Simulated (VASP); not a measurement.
**A VASP study of Cu2SO5 (Dolerophanite) (LDA): structure first, properties next**

Aim: relax Cu2SO5 (Dolerophanite) with LDA, compute its properties on that cell and hold them against experiment. The steps: relaxing cell and atoms (LDA), second relaxation, density, ELF and potential (LDA), band structure (LDA), density of states (LDA), field gradients at the nuclei (LDA) and independent-particle dielectric function (LDA). The start is a cell from a database of measured crystal structures.

Program: VASP 6.6.1. Level of theory: LDA, no spin polarisation; plane waves and PAW (Cu, S, O). Results are calculated unless marked as measured.

The experiments to compare with:

For Cu2OSO4, monoclinic dolerophanite (earlier structure study), “Ferrimagnetic 120circ magnetic structure in Cu2OSO4” (2020, arxiv:2010.03838) quotes earlier work: lattice constant a (a, C2/m setting) 9.355 ± 0.01 Å [literature value from a previous study; temperature not stated]; lattice constant b (b, C2/m setting) 6.312 ± 0.005 Å [literature value from a previous study; temperature not stated]; lattice constant c (c, C2/m setting) 7.628 ± 0.005 Å [literature value from a previous study; temperature not stated].

### 1. Starting point

Before any relaxation, the start is as follows. Symmetry: C2/m, No. 12, monoclinic system. The conventional cell has a = 9.370 Å, b = 6.319 Å, c = 7.639 Å, α = 90.00°, β = 122.34°, γ = 90.00°. Nearest to Cu lie 4 O at 1.88 to 2.07 Å. Cu has 5 O at 1.91 to 2.16 Å nearest. S has 4 O at 1.45 to 1.49 Å nearest. Nearest to O lie 1 S at 1.46 Å. Nearest to O lie 1 S at 1.45 Å and 1 Cu at 1.91 Å. Nearest to O lie 4 Cu at 1.88 to 2.00 Å. Farther neighbours and most contacts between anions are not listed.

Structure file:

```
Cu S O
1.0
     4.68500   -3.15950    0.00000
     4.68500    3.15950    0.00000
    -4.08642    0.00000    6.45410
Cu S O
4 2 10
Direct
  0.00000 0.50000 0.00000
  0.50000 0.00000 0.00000
  0.07210 0.07210 0.21820
  0.92790 0.92790 0.78180
  0.60240 0.60240 0.31570
  0.39760 0.39760 0.68430
  0.70380 0.70380 0.22320
  0.29620 0.29620 0.77680
  0.29470 0.29470 0.45930
  0.70530 0.70530 0.54070
  0.15140 0.15140 0.02170
  0.84860 0.84860 0.97830
  0.30100 0.68220 0.24980
  0.31780 0.69900 0.75020
  0.69900 0.31780 0.75020
  0.68220 0.30100 0.24980
```

### 2. Relaxing cell and atoms (LDA)

The start need not lie at this functional's minimum. ISIF = 3 frees volume, shape and positions, and EDIFFG sets the threshold on forces and stress at which the search stops. LDA, the lowest rung, knows the local density alone.

The input, INCAR:

```
SYSTEM = Cu2SO5
PREC = Accurate
ENCUT = 520
EDIFF = 1E-06
NELM = 100
ISMEAR = 0
SIGMA = 0.05
LREAL = .FALSE.
ALGO = Normal
GGA = CA
NBANDS = 74
LASPH = .TRUE.
LORBIT = 11
LWAVE = .FALSE.
LCHARG = .FALSE.
KPAR = 4
NCORE = 2
IBRION = 2
NSW = 60
ISIF = 3
EDIFFG = -0.01
```

The input, POSCAR:

```
Cu2SO5
1.0
    4.6850000000     -3.1595000000      0.0000000000
    4.6850000000      3.1595000000      0.0000000000
   -4.0864244070      0.0000000000      6.4541038546
Cu S O
4 2 10
Direct
    0.0000000000      0.5000000000      0.0000000000
    0.5000000000      0.0000000000      0.0000000000
    0.0721000000      0.0721000000      0.2182000000
    0.9279000000      0.9279000000      0.7818000000
    0.6024000000      0.6024000000      0.3157000000
    0.3976000000      0.3976000000      0.6843000000
    0.7038000000      0.7038000000      0.2232000000
    0.2962000000      0.2962000000      0.7768000000
    0.2947000000      0.2947000000      0.4593000000
    0.7053000000      0.7053000000      0.5407000000
    0.1514000000      0.1514000000      0.0217000000
    0.8486000000      0.8486000000      0.9783000000
    0.3010000000      0.6822000000      0.2498000000
    0.3178000000      0.6990000000      0.7502000000
    0.6990000000      0.3178000000      0.7502000000
    0.6822000000      0.3010000000      0.2498000000
```

The input, KPOINTS:

```
Automatic mesh
0
Gamma
4 4 3
0 0 0
```

The projector-augmented-wave data sets are Cu, S and O (LDA family, release 64).

On the command line:

```console
$ mpirun -np 8 vasp_std
```

Output:

```text
[banner, memory and clock lines left out]
running    8 mpi-ranks, on    1 nodes
[...]
LDA part: xc-table for (Slater(with rela. corr.)+CA(PZ))
 , standard interpolation
 POSCAR, INCAR and KPOINTS ok, starting setup
[...]
entering main loop
       N       E                     dE             d eps       ncg     rms          rms(c)
DAV:   1     0.167636922208E+04    0.16764E+04   -0.51572E+04  2548   0.202E+03
DAV:   2     0.234346663491E+03   -0.14420E+04   -0.13180E+04  2748   0.556E+02
DAV:   3    -0.869320312265E+02   -0.32128E+03   -0.30713E+03  3028   0.271E+02
DAV:   4    -0.119624403383E+03   -0.32692E+02   -0.32078E+02  3990   0.930E+01
[...]
DAV:  20    -0.100359680921E+03    0.34433E-05   -0.40907E-05  2776   0.639E-02    0.179E-02
DAV:  21    -0.100359679418E+03    0.15028E-05   -0.66329E-06  2200   0.236E-02    0.651E-03
DAV:  22    -0.100359678940E+03    0.47857E-06   -0.53819E-07  1768   0.136E-02
   1 F= -.10035968E+03 E0= -.10035603E+03  d E =-.100360E+03
[... from here on, the cycles between the ionic steps are left out ...]
   2 F= -.10039478E+03 E0= -.10039164E+03  d E =-.350991E-01
   6 F= -.10060035E+03 E0= -.10059694E+03  d E =-.129551E-01
  11 F= -.10062933E+03 E0= -.10062542E+03  d E =-.710295E-02
  16 F= -.10064482E+03 E0= -.10064087E+03  d E =-.279835E-02
  21 F= -.10065131E+03 E0= -.10064755E+03  d E =-.170501E-02
  26 F= -.10065532E+03 E0= -.10065159E+03  d E =-.200523E-02
  31 F= -.10065717E+03 E0= -.10065349E+03  d E =-.286583E-03
  36 F= -.10065958E+03 E0= -.10065587E+03  d E =-.102770E-02
  41 F= -.10066177E+03 E0= -.10065796E+03  d E =-.111825E-02
  46 F= -.10066361E+03 E0= -.10065970E+03  d E =-.551612E-03
  51 F= -.10066491E+03 E0= -.10066094E+03  d E =-.408314E-03
  56 F= -.10066513E+03 E0= -.10066118E+03  d E =-.222487E-03
  59 F= -.10066528E+03 E0= -.10066134E+03  d E =-.152845E-03
  60 F= -.10066528E+03 E0= -.10066134E+03  d E =-.152376E-03
[...]
opt :   0.7671  next Energy=  -100.665291 (dE=-0.159E-03)
```

Run time: 16 min. Hardware: 8 MPI ranks of Intel Xeon 6975P-C (Granite Rapids), shared host; peak memory 2.1 GiB.

Lines that name or quote the potential files are left out of all logs, and their timing lines are given in words.

From OUTCAR (step 2):

```text
 k-point     1 :       0.0000    0.0000    0.0000
  band No.  band energies     occupation
    ...
     54       2.4615      2.00000
     55       2.4655      2.00000
     56       2.5685      2.00000
     57       3.1235      2.00000
     58       3.2042      2.00000
     59       3.6483      0.00090
     60       3.9597      0.00000
     61       6.8134      0.00000
     62       9.2803      0.00000
     63       9.4235      0.00000
    ...

  Total       -0.1638354      0.0390466      0.1768692      0.0000000      0.0000000      0.1060032
  in kB       -1.4512043      0.3458632      1.5666541      0.0000000      0.0000000      0.9389441
  external PRESSURE =       0.1537710 kB  Pullay stress =       0.0000000 kB

 POSITION                                       TOTAL-FORCE (eV/Angst)
 -----------------------------------------------------------------------------------
      2.29233      1.55058      0.00340        -0.000000      0.000000     -0.000000
      2.29233     -1.55058      0.00340        -0.000000      0.000000     -0.000000
     -0.15581      0.00000      1.40880         0.001224      0.000000      0.015099
      5.33577      0.00000      4.95992        -0.001224      0.000000     -0.015099
      4.16985      0.00000      1.98318         0.026888      0.000000     -0.077272
      1.01011      0.00000      4.38553        -0.026888      0.000000      0.077272
      5.46697      0.00000      1.33705        -0.025248      0.000000      0.000628
     -0.28701      0.00000      5.03167         0.025248      0.000000     -0.000628
      0.93916      0.00000      2.92881        -0.016098      0.000000     -0.028990
      4.24080      0.00000      3.43991         0.016098      0.000000      0.028990
      1.29793      0.00000      0.12117         0.004010      0.000000     -0.000932
      3.88203      0.00000      6.24755        -0.004010      0.000000      0.000932
      3.37347      1.21376      1.58975         0.019928      0.001236      0.016631
      1.80648      1.21376      4.77897        -0.019928      0.001236     -0.016631
      1.80648     -1.21376      4.77897        -0.019928     -0.001236     -0.016631
      3.37347     -1.21376      1.58975         0.019928     -0.001236      0.016631
 -----------------------------------------------------------------------------------
    total drift:                                0.000000      0.000000     -0.000000

  FREE ENERGIE OF THE ION-ELECTRON SYSTEM (eV)
  ---------------------------------------------------
  free  energy   TOTEN  =      -100.6652838875 eV

  energy  without entropy=     -100.6573990444  energy(sigma->0) =     -100.66134147

[... 19 further parts left out ...]
[key lines of the parts left out:]
E-fermi :   3.5310
```

The relaxation used up its NSW steps before forces and stress met EDIFFG.

(Part 1 of 7 ends here.)

[Lines on the potential files, build, host, timing and source positions are cut from VASP's logs without a mark.]

[Logs are printed without paths, hosts, clocks, repeated set-up lines and the standing remarks that a program may print on its own settings, such as how far it seeks lower states.]

[Hosts, paths, dates, database ids (printed as entryN), source tags and the programs' standing remarks are cut or masked in the printed files.]

[A measured line is paired with the nearest computed mode of its activity, which favours agreement.]

[In band tables of VASP the shares of atoms and orbitals are scaled to a sum of 1 inside the atoms' spheres.]
